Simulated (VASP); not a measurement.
# A single sheet of Bi2Te2PbS2 in VASP

How does a single sheet of Bi2Te2PbS2 behave as a surface?

Calculated with VASP 6.6.1; PBEsol; plane waves and PAW (Te, Bi, S, Pb).

## (1) The starting structure

The cell holds 7 atoms: 2 Te, 2 Bi, 2 S and 1 Pb. Cell: a = 4.270 Å, b = 4.270 Å, c = 25.454 Å, α = 90.0°, β = 90.0°, γ = 120.0°. It derives from Bi2Te2PbS2 (Aleksite 7 layer). 1 sheet cut from a layered arrangement of the crystal. Vacuum lies along c.

As a file:

```xyz
7
Lattice="4.2701 0.0000 0.0000 -2.1351 3.6980 0.0000 0.0000 0.0000 25.4540" Properties=species:S:1:pos:R:3
Te    2.1351    1.2327   17.9540
Te    2.1351    1.2327    7.5000
Bi    0.0000    0.0000   16.1733
Bi    0.0000    2.4653    9.2807
S     0.0000    2.4653   14.4241
S     0.0000    0.0000   11.0299
Pb    2.1351    1.2327   12.7270
```

## (2) Relaxing the slab

All atoms relax at the fixed cell.

The input, INCAR:

```
SYSTEM = Bi2Te2PbS2
PREC = Normal
ENCUT = 300
EDIFF = 1E-05
NELM = 120
ISMEAR = 0
SIGMA = 0.05
LREAL = .FALSE.
ALGO = Fast
GGA = PS
NBANDS = 26
LORBIT = 11
LWAVE = .FALSE.
LCHARG = .FALSE.
KPAR = 4
IBRION = 2
NSW = 40
ISIF = 2
EDIFFG = -0.03
POTIM = 0.4
MAXMIX = 40
IDIPOL = 3
LDIPOL = .TRUE.
DIPOL = 0.5 0.5 0.5
```

The input, POSCAR:

```
Bi2Te2PbS2
1.0
    4.2701000000      0.0000000000      0.0000000000
   -2.1350500000      3.6980150770      0.0000000000
    0.0000000000      0.0000000000     25.4540012116
Te Bi S Pb
2 2 2 1
Direct
    0.6666666670      0.3333333330      0.7053508430
    0.6666666670      0.3333333330      0.2946491570
    0.0000000000      0.0000000000      0.6353922640
    0.3333333330      0.6666666670      0.3646077360
    0.3333333330      0.6666666670      0.5666720770
    0.0000000000      0.0000000000      0.4333279230
    0.6666666670      0.3333333330      0.5000000000
```

The input, KPOINTS:

```
Automatic mesh
0
Gamma
9 9 1
0 0 0
```

PAW data sets: Te, Bi, S and Pb (PBE family, release 64).

Command:

```
$ mpirun -np 4 vasp_std
```

The program printed:

```text
[banner, memory and clock lines left out]
running    4 mpi-ranks, on    1 nodes
 distrk:  each k-point on    1 cores,    4 groups
 distr:  one band on    1 cores,    1 groups

 POSCAR found type information on POSCAR TeBiS Pb
 POSCAR found :  4 types and       7 ions
|                                                                             |
|               ----> ADVICE to this user running VASP <----                  |
|                                                                             |
|     You enforced a specific xc type in the INCAR file but a different       |
|     [... a line on the potential file left out ...]
|     I HOPE YOU KNOW WHAT YOU ARE DOING!                                     |
|                                                                             |

 LDA part: xc-table for (Slater+PW92), standard interpolation
 POSCAR, INCAR and KPOINTS ok, starting setup
 FFT: planning ... GRIDC
 FFT: planning ... GRID_SOFT
 FFT: planning ... GRID
 WAVECAR not read
 entering main loop
       N       E                     dE             d eps       ncg     rms          rms(c)
DAV:   1     0.199415298737E+03    0.19942E+03   -0.95969E+03   624   0.709E+02
DAV:   2    -0.346630988035E+01   -0.20288E+03   -0.19896E+03   908   0.158E+02
DAV:   3    -0.304253575257E+02   -0.26959E+02   -0.26686E+02   760   0.630E+01
DAV:   4    -0.318304951749E+02   -0.14051E+01   -0.14010E+01   998   0.157E+01
DAV:   5    -0.318487763280E+02   -0.18281E-01   -0.18266E-01   840   0.206E+00    0.123E+01
RMM:   6    -0.307681644140E+02    0.10806E+01   -0.23342E+00   624   0.472E+00    0.750E+00
RMM:   7    -0.308369341885E+02   -0.68770E-01   -0.14596E+00   624   0.343E+00    0.253E+00
RMM:   8    -0.307747214858E+02    0.62213E-01   -0.20915E-01   625   0.182E+00    0.863E-01
RMM:   9    -0.307763553180E+02   -0.16338E-02   -0.26828E-02   674   0.745E-01    0.506E-01
RMM:  10    -0.307769518756E+02   -0.59656E-03   -0.93755E-03   759   0.322E-01    0.132E-01
RMM:  11    -0.307766906693E+02    0.26121E-03   -0.15037E-03   643   0.141E-01    0.484E-02
RMM:  12    -0.307767393882E+02   -0.48719E-04   -0.38583E-04   703   0.714E-02    0.530E-02
RMM:  13    -0.307767496634E+02   -0.10275E-04   -0.65805E-05   530   0.308E-02    0.141E-02
RMM:  14    -0.307767636172E+02   -0.13954E-04   -0.13067E-05   407   0.144E-02    0.102E-02
RMM:  15    -0.307767870983E+02   -0.23481E-04   -0.96356E-06   401   0.111E-02    0.274E-03
RMM:  16    -0.307768056629E+02   -0.18565E-04   -0.73900E-06   401   0.904E-03    0.867E-03
RMM:  17    -0.307768277217E+02   -0.22059E-04   -0.58186E-06   371   0.740E-03    0.502E-03
RMM:  18    -0.307768312720E+02   -0.35503E-05   -0.12672E-06   243   0.440E-03
   1 F= -.30776831E+02 E0= -.30776831E+02  d E =-.307768E+02
 curvature:   0.00 expect dE= 0.000E+00 dE for cont linesearch  0.000E+00
 trial: gam= 0.00000 g(F)=  0.230E-02 g(S)=  0.000E+00 ort = 0.000E+00 (trialstep = 0.100E+01)
 search vector abs. value=  0.230E-02
 bond charge predicted
       N       E                     dE             d eps       ncg     rms          rms(c)
DAV:   1    -0.307787989536E+02   -0.19712E-02   -0.40892E-02   810   0.774E-01    0.106E-01
RMM:   2    -0.307788974742E+02   -0.98521E-04   -0.15654E-03   625   0.158E-01    0.687E-02
RMM:   3    -0.307789406831E+02   -0.43209E-04   -0.19014E-04   616   0.644E-02    0.155E-02
RMM:   4    -0.307789410942E+02   -0.41110E-06   -0.64658E-05   548   0.341E-02
   2 F= -.30778941E+02 E0= -.30778941E+02  d E =-.210982E-02
[... from here on, the cycles between the ionic steps are left out ...]
   3 F= -.30782999E+02 E0= -.30782999E+02  d E =-.616800E-02
   4 F= -.30780899E+02 E0= -.30780899E+02  d E =-.406763E-02
   5 F= -.30783814E+02 E0= -.30783814E+02  d E =-.698247E-02
   6 F= -.30785612E+02 E0= -.30785612E+02  d E =-.179820E-02
   7 F= -.30789902E+02 E0= -.30789902E+02  d E =-.608783E-02
   8 F= -.30793497E+02 E0= -.30793497E+02  d E =-.968325E-02
   9 F= -.30796329E+02 E0= -.30796329E+02  d E =-.283197E-02
 trial-energy change:   -0.002832  1 .order   -0.002645   -0.003061   -0.002229
 step:   5.7469(harm=  5.7469)  dis= 0.03779  next Energy=   -30.799125 (dE=-0.563E-02)
 bond charge predicted
       N       E                     dE             d eps       ncg     rms          rms(c)
DAV:   1    -0.307881531146E+02    0.81729E-02   -0.21395E+00   624   0.617E+00    0.912E-01
RMM:   2    -0.307987559798E+02   -0.10603E-01   -0.10587E-01   624   0.161E+00    0.298E-01
RMM:   3    -0.308008622203E+02   -0.21062E-02   -0.18606E-02   658   0.679E-01    0.412E-01
RMM:   4    -0.308015743695E+02   -0.71215E-03   -0.41757E-03   756   0.292E-01    0.444E-01
RMM:   5    -0.308014579552E+02    0.11641E-03   -0.39129E-04   703   0.907E-02    0.452E-01
RMM:   6    -0.308019842923E+02   -0.52634E-03   -0.18255E-04   649   0.475E-02    0.490E-01
RMM:   7    -0.308003507563E+02    0.16335E-02   -0.15681E-03   770   0.109E-01    0.307E-01
RMM:   8    -0.307998317590E+02    0.51900E-03   -0.15468E-03   770   0.110E-01    0.213E-01
RMM:   9    -0.307998384850E+02   -0.67260E-05   -0.35210E-04   651   0.644E-02    0.105E-01
RMM:  10    -0.307998277841E+02    0.10701E-04   -0.61776E-05   536   0.317E-02    0.619E-02
RMM:  11    -0.307998655494E+02   -0.37765E-04   -0.17105E-05   420   0.157E-02    0.438E-02
RMM:  12    -0.307999036895E+02   -0.38140E-04   -0.10570E-05   400   0.123E-02    0.312E-02
RMM:  13    -0.307999272212E+02   -0.23532E-04   -0.14519E-05   407   0.123E-02    0.254E-02
RMM:  14    -0.307999261734E+02    0.10478E-05   -0.61458E-06   391   0.947E-03
  10 F= -.30799926E+02 E0= -.30799926E+02  d E =-.642918E-02
 curvature:  -6.94 expect dE=-0.234E-03 dE for cont linesearch -0.116E-03
 trial: gam=-0.11041 g(F)=  0.337E-04 g(S)=  0.000E+00 ort = 0.282E-03 (trialstep = 0.240E+01)
 search vector abs. value=  0.292E-04
 reached required accuracy - stopping structural energy minimisation
```

Run time: 61 s. Hardware: 4 MPI ranks of Intel Xeon 6975P-C (Granite Rapids), shared host; peak memory 0.95 GiB.

The logs omit lines about the potential files and the build; timing stands in the text.

Parts of OUTCAR (step 2):

```text
ion  position               nearest neighbor table
   1  0.667  0.333  0.705-   3 3.04   3 3.04   3 3.04
   2  0.667  0.333  0.295-   4 3.04   4 3.04   4 3.04
   3  0.000  0.000  0.635-   5 3.02   5 3.02   5 3.02   1 3.04   1 3.04   1 3.04
   4  0.333  0.667  0.365-   6 3.02   6 3.02   6 3.02   2 3.04   2 3.04   2 3.04
   5  0.333  0.667  0.567-   7 2.99   7 2.99   7 2.99   3 3.02   3 3.02   3 3.02
   6  0.000  0.000  0.433-   7 2.99   7 2.99   7 2.99   4 3.02   4 3.02   4 3.02
   7  0.667  0.333  0.500-   5 2.99   6 2.99   5 2.99   6 2.99   6 2.99   5 2.99

  LATTYP: Found a hexagonal cell.
 ALAT       =     4.2701000000
 C/A-ratio  =     5.9609848040

 Subroutine GETGRP returns: Found 12 space group operations
 (whereof  6 operations were pure point group operations)

The static configuration has the point symmetry C_3v.
 The point group associated with its full space group is D_3d.

 Found     12 irreducible k-points:

   k-points           NKPTS =     12   k-points in BZ     NKDIM =     12   number of bands    NBANDS=     26

   dimension x,y,z NGX =    18 NGY =   18 NGZ =  108
   dimension x,y,z NGXF=    36 NGYF=   36 NGZF=  216

   ENCUT  =  300.0 eV  22.05 Ry    4.70 a.u.   6.03  6.03 35.95*2*pi/ulx,y,z

   NELECT =      38.0000    total number of electrons

 k-points in reciprocal lattice and weights: Automatic mesh
   0.00000000  0.00000000  0.00000000       0.012
   0.11111111  0.00000000  0.00000000       0.074
   0.22222222  0.00000000  0.00000000       0.074
   0.33333333  0.00000000  0.00000000       0.074
   0.44444444  0.00000000  0.00000000       0.074
   0.11111111  0.11111111  0.00000000       0.074
   0.22222222  0.11111111  0.00000000       0.148
   0.33333333  0.11111111  0.00000000       0.148
   0.44444444  0.11111111  0.00000000       0.074
   0.22222222  0.22222222  0.00000000       0.074
   0.33333333  0.22222222  0.00000000       0.148
   0.33333333  0.33333333  0.00000000       0.025

 dipolmoment           0.000000      0.000000     -0.000000 electrons x Angstroem

 average (electrostatic) potential at core
       1 -93.6414       2 -93.6414       3 -66.9066       4 -66.9066       5 -91.0245
       6 -91.0245       7 -47.0851

 E-fermi :  -0.1216

 k-point     1 :       0.0000    0.0000    0.0000
  band No.  band energies     occupation
    ...
     15      -0.8182      2.00000
     16      -0.8182      2.00000
     17      -0.7516      2.00000
     18      -0.7516      2.00000
     19      -0.5878      2.00000
     20       0.3899      0.00000
     21       1.3928      0.00000
     22       1.5569      0.00000
     23       1.5569      0.00000
     24       2.0125      0.00000
    ...

 k-point     2 :       0.1111    0.0000    0.0000
  band No.  band energies     occupation
    ...
     15      -1.0191      2.00000
     16      -0.9069      2.00000
     17      -0.8204      2.00000
     18      -0.5916      2.00000
     19      -0.5072      2.00000
     20       0.9485      0.00000
     21       1.5629      0.00000
     22       1.7675      0.00000
     23       1.8110      0.00000
     24       2.2107      0.00000
    ...

 k-point     3 :       0.2222    0.0000    0.0000
  band No.  band energies     occupation
    ...
     15      -1.4691      2.00000
     16      -1.1608      2.00000
     17      -0.9420      2.00000
     18      -0.7482      2.00000
     19      -0.4918      2.00000
     20       1.2499      0.00000
     21       1.7609      0.00000
     22       2.1518      0.00000
     23       2.6058      0.00000
     24       2.6140      0.00000
    ...

  Total       -1.7357608     -1.7357608     -0.1908503      0.0000000      0.0000000      0.0000000
  in kB       -6.9189101     -6.9189101     -0.7607478      0.0000000      0.0000000      0.0000000
  external PRESSURE =      -4.8661893 kB  Pullay stress =       0.0000000 kB

  energy-cutoff  :      300.00
  volume of cell :      401.94
      direct lattice vectors                 reciprocal lattice vectors
     4.270100000  0.000000000  0.000000000     0.234186553  0.135207669  0.000000000
    -2.135050000  3.698015077  0.000000000     0.000000000  0.270415339  0.000000000
     0.000000000  0.000000000 25.454001212     0.000000000  0.000000000  0.039286554

 POSITION                                       TOTAL-FORCE (eV/Angst)
 -----------------------------------------------------------------------------------
      2.13505      1.23267     17.84208        -0.000000     -0.000000     -0.006125
      2.13505      1.23267      7.61192         0.000000      0.000000      0.006125
      0.00000      0.00000     16.08159         0.000000     -0.000000      0.003844
     -0.00000      2.46534      9.37242         0.000000     -0.000000     -0.003844
     -0.00000      2.46534     14.38322         0.000000     -0.000000     -0.019605
     -0.00000      0.00000     11.07078        -0.000000     -0.000000      0.019605
      2.13505      1.23267     12.72700         0.000000     -0.000000      0.000000
 -----------------------------------------------------------------------------------
    total drift:                                0.000000     -0.000000      0.000001

  FREE ENERGIE OF THE ION-ELECTRON SYSTEM (eV)
  ---------------------------------------------------
  free  energy   TOTEN  =       -30.7999261734 eV

  energy  without entropy=      -30.7999261734  energy(sigma->0) =      -30.79992617

 reached required accuracy - stopping structural energy minimisation

 vacuum level on the upper side and lower side of the slab         5.097         5.097

 total charge
# of ion       s       p       d       tot
------------------------------------------
    1        1.396   1.942   0.020   3.357
    2        1.396   1.942   0.020   3.357
    3        1.811   1.563   0.146   3.521
    4        1.811   1.563   0.146   3.521
    5        1.352   2.302   0.000   3.654
    6        1.352   2.302   0.000   3.654
    7        1.803   0.969   0.127   2.899
--------------------------------------------------
tot         10.921  12.585   0.458  23.963

[... 3 further parts left out ...]
```

CONTCAR:

```
Bi2Te2PbS2
   1.00000000000000
     4.2701000000000002    0.0000000000000000    0.0000000000000000
    -2.1350500000000001    3.6980150770000000    0.0000000000000000
     0.0000000000000000    0.0000000000000000   25.4540012116000014
  Te              Bi              S               Pb
     2     2     2     1
Direct
     0.6666666670000012    0.3333333329999988    0.7009538933027828
     0.6666666670000012    0.3333333329999988    0.2990461066972172
     0.0000000000000000    0.0000000000000000    0.6317900774078463
     0.3333333329999988    0.6666666670000012    0.3682099225921609
     0.3333333329999988    0.6666666670000012    0.5650672295127009
     0.0000000000000000    0.0000000000000000    0.4349327704872990
     0.6666666670000012    0.3333333329999988    0.5000000000000000
```

The gap is read on the k-mesh alone, so it is an upper bound where the band edges lie off the mesh. The PAW data sets were made with PBE, which is usual practice but a small mismatch for other functionals. The data sets Bi and Pb keep the semicore shell frozen, which is cheaper and a little less accurate. The run keeps the 12 symmetry operations of its start, so it cannot find a distortion of lower symmetry.

Step by step:

```tsv
step	energy less that of the first step (eV)	largest force (eV/Å)
1	0.0000	0.1682
2	-0.0021	0.1316
3	-0.0062	0.1447
4	-0.0041	0.3092
5	-0.0070	0.2017
6	-0.0088	0.1815
7	-0.0131	0.1130
8	-0.0167	0.1573
9	-0.0195	0.1147
10	-0.0231	0.0196
```

The atoms that moved most (Å):

```tsv
atom	dx	dy	dz	length
Te1	0.000	0.000	-0.112	0.112
Te2	0.000	0.000	0.112	0.112
Bi4	0.000	0.000	0.092	0.092
Bi3	0.000	0.000	-0.092	0.092
S5	0.000	0.000	-0.041	0.041
S6	0.000	0.000	0.041	0.041
```

The relaxed structure:

```xyz
7
Lattice="4.2701 0.0000 0.0000 -2.1351 3.6980 0.0000 0.0000 0.0000 25.4540" Properties=species:S:1:pos:R:3
Te    2.1351    1.2327   17.8421
Te    2.1351    1.2327    7.6119
Bi    0.0000    0.0000   16.0816
Bi    0.0000    2.4653    9.3724
S     0.0000    2.4653   14.3832
S     0.0000    0.0000   11.0708
Pb    2.1351    1.2327   12.7270
```

This step gave:

* electronic cycles: 87
* electrons: 38
* free energy (TOTEN): -30.80 eV
* Fermi energy: -0.1216 eV
* labelled metallic, from the levels on this mesh: no
* dipole moment: 0, 0, 0 e·Å
* gap on the k-mesh: 0.7813 eV
* least direct gap on the k-mesh: 0.9777 eV

The run ended after 10 ionic steps, 0.023 eV below its first step, once the forces on the free atoms met EDIFFG = -0.03.

Only the dipole across the slab is computed (IDIPOL = 3); zeros along the plane are no results.

(Part 1 of 3 ends here.)

[Lines on the potential files, build, host, timing and source positions are cut from VASP's logs without a mark.]

[Logs are printed without paths, hosts, clocks, repeated set-up lines and the standing remarks that a program may print on its own settings, such as how far it seeks lower states.]

[Hosts, paths, dates, database ids (printed as entryN), source tags and the programs' standing remarks are cut or masked in the printed files.]

[In band tables of VASP the shares of atoms and orbitals are scaled to a sum of 1 inside the atoms' spheres.]

[Runs that stopped without an error message from VASP are left out.]
